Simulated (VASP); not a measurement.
# TiPd (Pm-3m) in VASP: a series of runs

The runs below take TiPd through electric field gradients, density of states, with PBEsol.

Program: VASP 6.6.1. These are calculated values, not measurements. Logs are shortened: lines on timing, memory, paths and dates and some standing lists are left out, and cuts for length are marked.

**1. The cell of the first run**

The structure is cubic, space group Pm-3m (No. 221). Conventional cell: a = 3.180 Å, b = 3.180 Å, c = 3.180 Å, α = 90.00°, β = 90.00°, γ = 90.00°. Ti (site symmetry m-3m) has 8 Pd at 2.75 Å and 6 Ti at 3.18 Å within 3.6 Å. Pd (site symmetry m-3m) has 8 Ti at 2.75 Å and 6 Pd at 3.18 Å within 3.6 Å.

**2. Electric field gradients, PBEsol**

Input file INCAR:

```
SYSTEM = TiPd
  ALGO = Normal
  EDIFF = 1E-8
  ENCUT = 520
  GGA = PS
  ISIF = 2
  ISMEAR = -1
  LASPH = .True.
  LCHARG = .False.
  LEFG = .True.
  LREAL = .False.
  LWAVE = .False.
  NBANDS = 18
  NELM = 100
  PREC = Accurate
  SIGMA = 0.08
```

Input file KPOINTS:

```
k-points
0
Gamma
  13 13 13
  0 0 0
```

Input file POSCAR:

```
TiPd
1.0
    3.1800000000      0.0000000000      0.0000000000
    0.0000000000      3.1800000000      0.0000000000
    0.0000000000      0.0000000000      3.1800000000
Ti Pd
1 1
Direct
    0.5000000000      0.5000000000      0.5000000000
    0.0000000000      0.0000000000      0.0000000000
```

Potentials or basis: VASP PAW PBE potentials, release 64 (Ti_sv, Pd).

Command:

```sh
cat potpaw_PBE.64/Ti_sv/POTCAR potpaw_PBE.64/Pd/POTCAR > POTCAR
mpirun -np 1 vasp_std > vasp.out
```

OUTCAR:

```text
SYSTEM = TiPd
   EDIFF = 1E-8
   ENCUT = 520
   GGA = PS
   ISIF = 2
   ISMEAR = -1
   LASPH = .True.
   LREAL = .False.
   NELM = 100
   PREC = Accurate

 ion  position               nearest neighbor table
   1  0.500  0.500  0.500-   2 2.75   2 2.75   2 2.75   2 2.75   2 2.75   2 2.75   2 2.75   2 2.75

   2  0.000  0.000  0.000-   1 2.75   1 2.75   1 2.75   1 2.75   1 2.75   1 2.75   1 2.75   1 2.75

  LATTYP: Found a simple cubic cell.
 ALAT       =     3.1800000000

  Lattice vectors:

 A1 = (   3.1800000000,   0.0000000000,   0.0000000000)
 A2 = (   0.0000000000,   3.1800000000,   0.0000000000)
 A3 = (   0.0000000000,   0.0000000000,   3.1800000000)

Analysis of symmetry for initial positions (statically):
=====================================================================
 Subroutine PRICEL returns:
 Original cell was already a primitive cell.

 Routine SETGRP: Setting up the symmetry group for a
 simple cubic supercell.

 Subroutine GETGRP returns: Found 48 space group operations
 (whereof 48 operations were pure point group operations)
 out of a pool of 48 trial point group operations.

The static configuration has the point symmetry O_h .

Analysis of symmetry for dynamics (positions and initial velocities):
=====================================================================
 Subroutine PRICEL returns:
 Original cell was already a primitive cell.

 Routine SETGRP: Setting up the symmetry group for a
 simple cubic supercell.

 Subroutine GETGRP returns: Found 48 space group operations
 (whereof 48 operations were pure point group operations)
 out of a pool of 48 trial point group operations.

The dynamic configuration has the point symmetry O_h .

 Subroutine INISYM returns: Found 48 space group operations
 (whereof 48 operations are pure point group operations),
 and found     1 'primitive' translations

----------------------------------------------------------------------------------------

                                     Primitive cell

  volume of cell :      32.1574

  direct lattice vectors                    reciprocal lattice vectors
     3.180000000  0.000000000  0.000000000     0.314465409  0.000000000  0.000000000
     0.000000000  3.180000000  0.000000000     0.000000000  0.314465409  0.000000000
     0.000000000  0.000000000  3.180000000     0.000000000  0.000000000  0.314465409

  length of vectors
     3.180000000  3.180000000  3.180000000     0.314465409  0.314465409  0.314465409

  position of ions in fractional coordinates (direct lattice)
     0.500000000  0.500000000  0.500000000
     0.000000000  0.000000000  0.000000000

  ion indices of the primitive-cell ions
   primitive index   ion index
                 1           1
                 2           2

----------------------------------------------------------------------------------------

 KPOINTS: k-points

Automatic generation of k-mesh.
 Grid dimensions read from file:
 generate k-points for:   13   13   13

 Generating k-lattice:

  Cartesian coordinates                     Fractional coordinates (reciprocal lattice)
     0.024189647  0.000000000  0.000000000     0.076923077  0.000000000  0.000000000
     0.000000000  0.024189647  0.000000000     0.000000000  0.076923077  0.000000000
     0.000000000  0.000000000  0.024189647     0.000000000  0.000000000  0.076923077

  Length of vectors
     0.024189647  0.024189647  0.024189647

  Shift w.r.t. Gamma in fractional coordinates (k-lattice)
     0.000000000  0.000000000  0.000000000

 Subroutine IBZKPT returns following result:
 ===========================================

 Found     84 irreducible k-points:

 Following reciprocal coordinates:
            Coordinates               Weight
  0.000000  0.000000  0.000000      1.000000
  0.076923  0.000000  0.000000      6.000000
  0.153846  0.000000  0.000000      6.000000
  0.230769  0.000000  0.000000      6.000000
  0.307692  0.000000  0.000000      6.000000
  0.384615  0.000000  0.000000      6.000000
[... 16 lines left out ...]
  0.307692  0.307692  0.000000     12.000000
  0.384615  0.307692  0.000000     24.000000
 [... further k-points ...]
   k-points           NKPTS =     84   k-points in BZ     NKDIM =     84   number of bands    NBANDS=     18
   number of dos      NEDOS =    301   number of ions     NIONS =      2
   total plane-waves  NPLWV =  13824
   dimension x,y,z NGX =    24 NGY =   24 NGZ =   24
   dimension x,y,z NGXF=    48 NGYF=   48 NGZF=   48
   ions per type =               1   1
   NGX,Y,Z   is equivalent  to a cutoff of  12.55, 12.55, 12.55 a.u.
   NGXF,Y,Z  is equivalent  to a cutoff of  25.09, 25.09, 25.09 a.u.
 SYSTEM =  TiPd
   PREC   = accura    normal or accurate (medium, high low for compatibility)
   ISTART =      0    job   : 0-new  1-cont  2-samecut
   ICHARG =      2    charge: 1-file 2-atom 10-const
   ISPIN  =      1    spin polarized calculation?
   LNONCOLLINEAR =      F non collinear calculations
   LSORBIT =      F    spin-orbit coupling
   LASPH  =      T    aspherical Exc in radial PAW
   ENCUT  =  520.0 eV  38.22 Ry    6.18 a.u.   5.91  5.91  5.91*2*pi/ulx,y,z
   NELM   =    100;   NELMIN=  2; NELMDL= -5     # of ELM steps
   EDIFF  = 0.1E-07   stopping-criterion for ELM
   LREAL  =      F    real-space projection
   EDIFFG = 0.1E-06   stopping-criterion for IOM
   NSW    =      0    number of steps for IOM
   IBRION =     -1    ionic relax: 0-MD 1-quasi-New 2-CG
   NFREE  =      0    steps in history (QN), initial steepest desc. (CG)
   ISIF   =      2    stress and relaxation
   ISYM   =      2    0-nonsym 1-usesym 2-fastsym
   POTIM  = 0.5000    time-step for ionic-motion
   TEBEG  =    0.0;   TEEND  =   0.0 temperature during run
   PSTRESS=    0.0 pullay stress
   NELECT =      22.0000    total number of electrons
   NUPDOWN=      -1.0000    fix difference up-down
   EMIN   =  10.00;   EMAX   =-10.00  energy-range for DOS
   EFERMI =   0.00;   METHOD = LEGACY
   ISMEAR =    -1;   SIGMA  =   0.08  broadening in eV -4-tet -1-fermi 0-gaus
   EFERMI_NEDOS =   21; number of points for ismear=-14 and -15
   IALGO  =     38    algorithm
   IMIX   =      4    mixing-type and parameters
     AMIX     =   0.40;   BMIX     =  1.00
     AMIX_MAG =   1.60;   BMIX_MAG =  1.00
  volume/ion in A,a.u.               =      16.08       108.50
  Fermi-wavevector in a.u.,A,eV,Ry     =   1.442520  2.725968 28.311885  2.080865
  Thomas-Fermi vector in A             =   2.561031
   LORBIT       =      0    0 simple, 1 ext, 2 COOP (PROOUT), +10 PAW based schemes
   GGA     = PS    functional components
   LHFCALC =     F    Hartree Fock is set to
   AEXX    =    0.0000 exact exchange contribution
   IVDW    =     0    specifies the selected vdW correction
   LEPSILON=     F    determine dielectric tensor
   LRPA    =     F    only Hartree local field effects (RPA)
 non-spin polarized calculation
  energy-cutoff  :      520.00
  volume of cell :       32.16
 maximum number of plane-waves:       891
 NGX is ok and might be reduce to    24
   NGX = 11   NGY = 11   NGZ = 11

 number of electron      21.9999991 magnetization

 Free energy of the ion-electron system (eV)
  ---------------------------------------------------
  ext. energy  EPLUGINS =         0.00000000
  ---------------------------------------------------
  free energy    TOTEN  =       -15.25581687 eV

  energy without entropy =      -15.19005483  energy(sigma->0) =      -15.22293585

 E-fermi :   9.4830     XC(G=0): -12.4456

 val. band max:        9.4727925421   @ k =   0.2308   0.0769   0.0000
 cond. band min:       9.4904505840   @ k =   0.3846   0.0000   0.0000
 fundamental gap:      0.0176580419
 Fermi energy:         9.4829910784

 k-point     1 :       0.0000    0.0000    0.0000
  band No.  band energies     occupation
      1     -47.8310      2.00000
      2     -24.0796      2.00000
      3     -24.0796      2.00000
      4     -24.0796      2.00000
      5       2.1677      2.00000
      6       4.4046      2.00000
[... 10 lines left out ...]
     17      17.4045      0.00000
     18      17.4045      0.00000
[... 463 lines left out ...]
 k-point    24 :       0.3846    0.3077    0.0000
  band No.  band energies     occupation
      1     -47.8093      2.00000
      2     -24.2045      2.00000
      3     -24.1708      2.00000
      4     -24.0617      2.00000
      5       4.4454      2.00000
      6       4.7745      2.00000
[... 10 lines left out ...]
     17      17.2408      0.00000
     18      20.1374      0.00000

 [... further k-points ...]

------------------------ aborting loop because EDIFF is reached ----------------------------------------

  FORCE on cell =-STRESS in cart. coord.  units (eV):
  Direction    XX          YY          ZZ          XY          YZ          ZX
  --------------------------------------------------------------------------------------
  -------------------------------------------------------------------------------------
  Total       -1.3843189     -1.3843189     -1.3843189     -0.0000000     -0.0000000      0.0000000
  in kB      -68.9708190    -68.9708190    -68.9708190     -0.0000000     -0.0000000      0.0000000
  external PRESSURE =     -68.9708190 kB  Pullay stress =       0.0000000 kB

 VOLUME and BASIS-vectors are now :
 -----------------------------------------------------------------------------
  energy-cutoff  :      520.00
  volume of cell :       32.16
      direct lattice vectors                 reciprocal lattice vectors
     3.180000000  0.000000000  0.000000000     0.314465409  0.000000000  0.000000000
     0.000000000  3.180000000  0.000000000     0.000000000  0.314465409  0.000000000
     0.000000000  0.000000000  3.180000000     0.000000000  0.000000000  0.314465409

 POSITION                                       TOTAL-FORCE (eV/Angst)
 -----------------------------------------------------------------------------------
      1.59000      1.59000      1.59000         0.000000      0.000000      0.000000
      0.00000      0.00000      0.00000         0.000000      0.000000      0.000000
 -----------------------------------------------------------------------------------
    total drift:                                0.000000      0.000000     -0.000000

  FREE ENERGIE OF THE ION-ELECTRON SYSTEM (eV)
  ---------------------------------------------------
  free  energy   TOTEN  =       -15.2558168706 eV

  energy  without entropy=      -15.1900548324  energy(sigma->0) =      -15.22293585

 Electric field gradients (V/A^2)
---------------------------------------------------------------------
 ion       V_xx      V_yy      V_zz      V_xy      V_xz      V_yz
---------------------------------------------------------------------
   1      -0.000    -0.000    -0.000     0.000     0.000    -0.000
   2       0.000     0.000    -0.000     0.000    -0.000    -0.000
---------------------------------------------------------------------

 Electric field gradients after diagonalization (V/A^2)
 (convention: |V_zz| > |V_xx| > |V_yy|)
----------------------------------------------------------------------
 ion       V_xx      V_yy      V_zz     asymmetry (V_yy - V_xx)/ V_zz
----------------------------------------------------------------------
   1      -0.000    -0.000    -0.000      -0.104
   2       0.000     0.000    -0.000       0.021
----------------------------------------------------------------------

           NMR quadrupolar parameters

 Cq : quadrupolar parameter    Cq=e*Q*V_zz/h
 eta: asymmetry parameters     (V_yy - V_xx)/ V_zz
 Q  : nuclear electric quadrupole moment in mb (millibarn)
----------------------------------------------------------------------
 ion       Cq(MHz)       eta       Q (mb)
----------------------------------------------------------------------
   1      -0.000      -0.104       1.000
   2      -0.000       0.021       1.000
----------------------------------------------------------------------
```

Run time: 26 s. Hardware: 1 thread of Intel Xeon Platinum 8375C at 2.90GHz (Ice Lake), shared host; peak memory 0.18 GiB.

Results:

```yaml
Free_energy: -15.2558 eV
Pressure: -6.9 GPa
Band_gap_on_the_k_mesh: zero (band 11 reaches 9.94 eV, above the bottom of band 12 at 8.09 eV)
```

Caveat: without QUAD_EFG the Cq values of the log hold for a quadrupole moment of 1 mb, not for the nuclei; the PAW data sets were made with another functional, which shifts forces and pressure a little.

**3. Electric field gradients, PBEsol**

Input file INCAR:

```
PREC = Accurate
ENCUT = 520
EDIFF = 1E-8
ISMEAR = -1
SIGMA = 0.08
LREAL = F
LASPH = T
NELM = 100
ALGO = Normal
ISIF = 2
LWAVE = F
LCHARG = F
GGA = PS
LEFG = T
NBANDS = 18
```

Input file KPOINTS:

```
Automatic mesh
0
Gamma
  13 13 13
```

POSCAR is that of step 2.

Potentials or basis: VASP PAW PBE potentials, release 64 (Ti_sv, Pd).

Command:

```sh
cat potpaw_PBE.64/Ti_sv/POTCAR potpaw_PBE.64/Pd/POTCAR > POTCAR
mpirun -np 1 vasp_std > vasp.out
```

OUTCAR:

```text
PREC = Accurate
   ENCUT = 520
   EDIFF = 1E-8
   ISMEAR = -1
   LREAL = F
   LASPH = T
   NELM = 100
   ISIF = 2
   GGA = PS

 ion  position               nearest neighbor table
   1  0.500  0.500  0.500-   2 2.75   2 2.75   2 2.75   2 2.75   2 2.75   2 2.75   2 2.75   2 2.75

   2  0.000  0.000  0.000-   1 2.75   1 2.75   1 2.75   1 2.75   1 2.75   1 2.75   1 2.75   1 2.75

  LATTYP: Found a simple cubic cell.
 ALAT       =     3.1800000000

  Lattice vectors:

 A1 = (   3.1800000000,   0.0000000000,   0.0000000000)
 A2 = (   0.0000000000,   3.1800000000,   0.0000000000)
 A3 = (   0.0000000000,   0.0000000000,   3.1800000000)

[... 715 lines left out ...]
  free  energy   TOTEN  =       -15.2558168706 eV

  energy  without entropy=      -15.1900548324  energy(sigma->0) =      -15.22293585

 Electric field gradients (V/A^2)
---------------------------------------------------------------------
 ion       V_xx      V_yy      V_zz      V_xy      V_xz      V_yz
---------------------------------------------------------------------
   1      -0.000    -0.000    -0.000     0.000     0.000    -0.000
   2       0.000     0.000    -0.000     0.000    -0.000    -0.000
---------------------------------------------------------------------

 Electric field gradients after diagonalization (V/A^2)
 (convention: |V_zz| > |V_xx| > |V_yy|)
----------------------------------------------------------------------
 ion       V_xx      V_yy      V_zz     asymmetry (V_yy - V_xx)/ V_zz
----------------------------------------------------------------------
   1      -0.000    -0.000    -0.000      -0.104
   2       0.000     0.000    -0.000       0.021
----------------------------------------------------------------------

           NMR quadrupolar parameters

 Cq : quadrupolar parameter    Cq=e*Q*V_zz/h
 eta: asymmetry parameters     (V_yy - V_xx)/ V_zz
 Q  : nuclear electric quadrupole moment in mb (millibarn)
----------------------------------------------------------------------
 ion       Cq(MHz)       eta       Q (mb)
----------------------------------------------------------------------
   1      -0.000      -0.104       1.000
   2      -0.000       0.021       1.000
----------------------------------------------------------------------
```

OSZICAR:

```text
N       E                     dE             d eps       ncg     rms          rms(c)
DAV:   1     0.192034463764E+03    0.19203E+03   -0.11197E+04  3024   0.138E+03
DAV:   2    -0.347760993104E+01   -0.19551E+03   -0.18985E+03  3200   0.365E+02
DAV:   3    -0.170329747018E+02   -0.13555E+02   -0.13415E+02  4562   0.883E+01
DAV:   4    -0.176623340031E+02   -0.62936E+00   -0.62524E+00  3678   0.149E+01
DAV:   5    -0.176811361176E+02   -0.18802E-01   -0.18796E-01  3570   0.252E+00    0.112E+01
DAV:   6    -0.158896179010E+02    0.17915E+01   -0.12540E+01  3230   0.327E+01    0.781E+00
DAV:   7    -0.155036080230E+02    0.38601E+00   -0.78011E+00  3204   0.224E+01    0.358E+00
DAV:   8    -0.152566452881E+02    0.24696E+00   -0.78009E-01  3348   0.815E+00    0.998E-01
DAV:   9    -0.152611675357E+02   -0.45222E-02   -0.85031E-02  3320   0.252E+00    0.711E-01
DAV:  10    -0.152558473923E+02    0.53201E-02   -0.25970E-02  3352   0.143E+00    0.137E-01
DAV:  11    -0.152559218009E+02   -0.74409E-04   -0.67090E-04  3488   0.227E-01    0.858E-02
DAV:  12    -0.152558249245E+02    0.96876E-04   -0.32013E-04  3250   0.163E-01    0.199E-02
DAV:  13    -0.152558168743E+02    0.80502E-05   -0.31406E-05  3296   0.360E-02    0.759E-03
DAV:  14    -0.152558169640E+02   -0.89618E-07   -0.22501E-06  3146   0.146E-02    0.264E-03
DAV:  15    -0.152558168754E+02    0.88578E-07   -0.29776E-07  3690   0.488E-03    0.405E-04
DAV:  16    -0.152558168706E+02    0.47626E-08   -0.15323E-08  2314   0.122E-03
   1 F= -.15255817E+02 E0= -.15222936E+02  d E =-.657620E-01
```

stdout:

```text
POSCAR found type information on POSCAR TiPd
 POSCAR found :  2 types and       2 ions
 scaLAPACK will be used
 -----------------------------------------------------------------------------
|                                                                             |
|                                                                             |
|     You enforced a specific xc type in the INCAR file but a different       |
|     I HOPE YOU KNOW WHAT YOU ARE DOING!                                     |
|                                                                             |
 -----------------------------------------------------------------------------

 LDA part: xc-table for (Slater+PW92), standard interpolation
 POSCAR, INCAR and KPOINTS ok, starting setup
 FFT: planning ... GRIDC
 FFT: planning ... GRID_SOFT
 FFT: planning ... GRID
 WAVECAR not read
 entering main loop
ion   1

ion   2
```

It took 26 s on 1 thread of Intel Xeon Platinum 8375C at 2.90GHz (Ice Lake), shared host; peak memory 0.17 GiB.

Results:

| Quantity | Value |
| --- | --- |
| Free energy | -15.2558 eV |
| Pressure | -6.9 GPa |
| Band gap on the k mesh | zero (band 11 reaches 9.94 eV, above the bottom of band 12 at 8.09 eV) |

Levels at points of the mesh, in eV from the Fermi level:
| k point | band 9 | band 10 | band 11 | band 12 | band 13 | band 14 |
| --- | --- | --- | --- | --- | --- | --- |
| (0.00, 0.00, 0.00) | -2.99 | -2.99 | 0.45 | 0.45 | 2.12 | 2.12 |

Caveat: without QUAD_EFG the Cq values of the log hold for a quadrupole moment of 1 mb, not for the nuclei; the PAW data sets were made with another functional, which shifts forces and pressure a little.

**4. Density of states, PBEsol**

POSCAR is that of step 3.

Input file INCAR.step1:

```
PREC = Accurate
ENCUT = 520
EDIFF = 1E-6
ISMEAR = -1
SIGMA = 0.08
LREAL = False
LASPH = True
NELM = 100
ALGO = Normal
ISIF = 2
LWAVE = False
LCHARG = True
LMAXMIX = 4
GGA = PS
NBANDS = 18
```

Input file KPOINTS.step1:

```
regular mesh
0
Gamma
  13 13 13
```

Input file INCAR.step2:

```
PREC = Accurate
ENCUT = 520
EDIFF = 1E-6
ISMEAR = -5
SIGMA = 0.08
LREAL = False
LASPH = True
NELM = 100
ALGO = Normal
ISIF = 2
LWAVE = False
LCHARG = False
LMAXMIX = 4
GGA = PS
LORBIT = 11
NBANDS = 18
NEDOS = 2001
ICHARG = 11
```

Input file KPOINTS.step2:

```
regular mesh
0
Gamma
  20 20 20
```

Command:

```sh
cat potpaw_PBE.64/Ti_sv/POTCAR potpaw_PBE.64/Pd/POTCAR > POTCAR
cp INCAR.step1 INCAR
cp KPOINTS.step1 KPOINTS
mpirun -np 1 vasp_std > vasp.out
cp INCAR.step2 INCAR
cp KPOINTS.step2 KPOINTS
mpirun -np 1 vasp_std > vasp.out
```

Wall time 66 s (1 thread of Intel Xeon Platinum 8375C at 2.90GHz (Ice Lake), shared host); peak memory 0.29 GiB.

The run converged. Its results:

| Item | Value |
| --- | --- |
| Valence electrons inside the program's atomic spheres | Ti 10.12; Pd 9.56 |

Levels at points of the mesh, in eV from the Fermi level:
| k point | band 9 | band 10 | band 11 | band 12 | band 13 | band 14 |
| --- | --- | --- | --- | --- | --- | --- |
| (0.00, 0.00, 0.00) | -3.00 | -3.00 | 0.44 | 0.44 | 2.11 | 2.11 |
| (0.50, 0.00, 0.00) | -3.30 | -2.61 | -0.86 | -0.57 | 0.36 | 0.36 |
| (0.50, 0.50, 0.00) | -1.92 | -0.73 | 0.45 | 0.45 | 0.86 | 2.14 |
| (0.50, 0.50, 0.50) | -1.88 | -1.68 | -1.68 | -1.68 | 2.30 | 2.30 |

Caveat: the PAW data sets were made with another functional, which shifts forces and pressure a little; tetrahedron occupations give inexact forces and stress in metals.
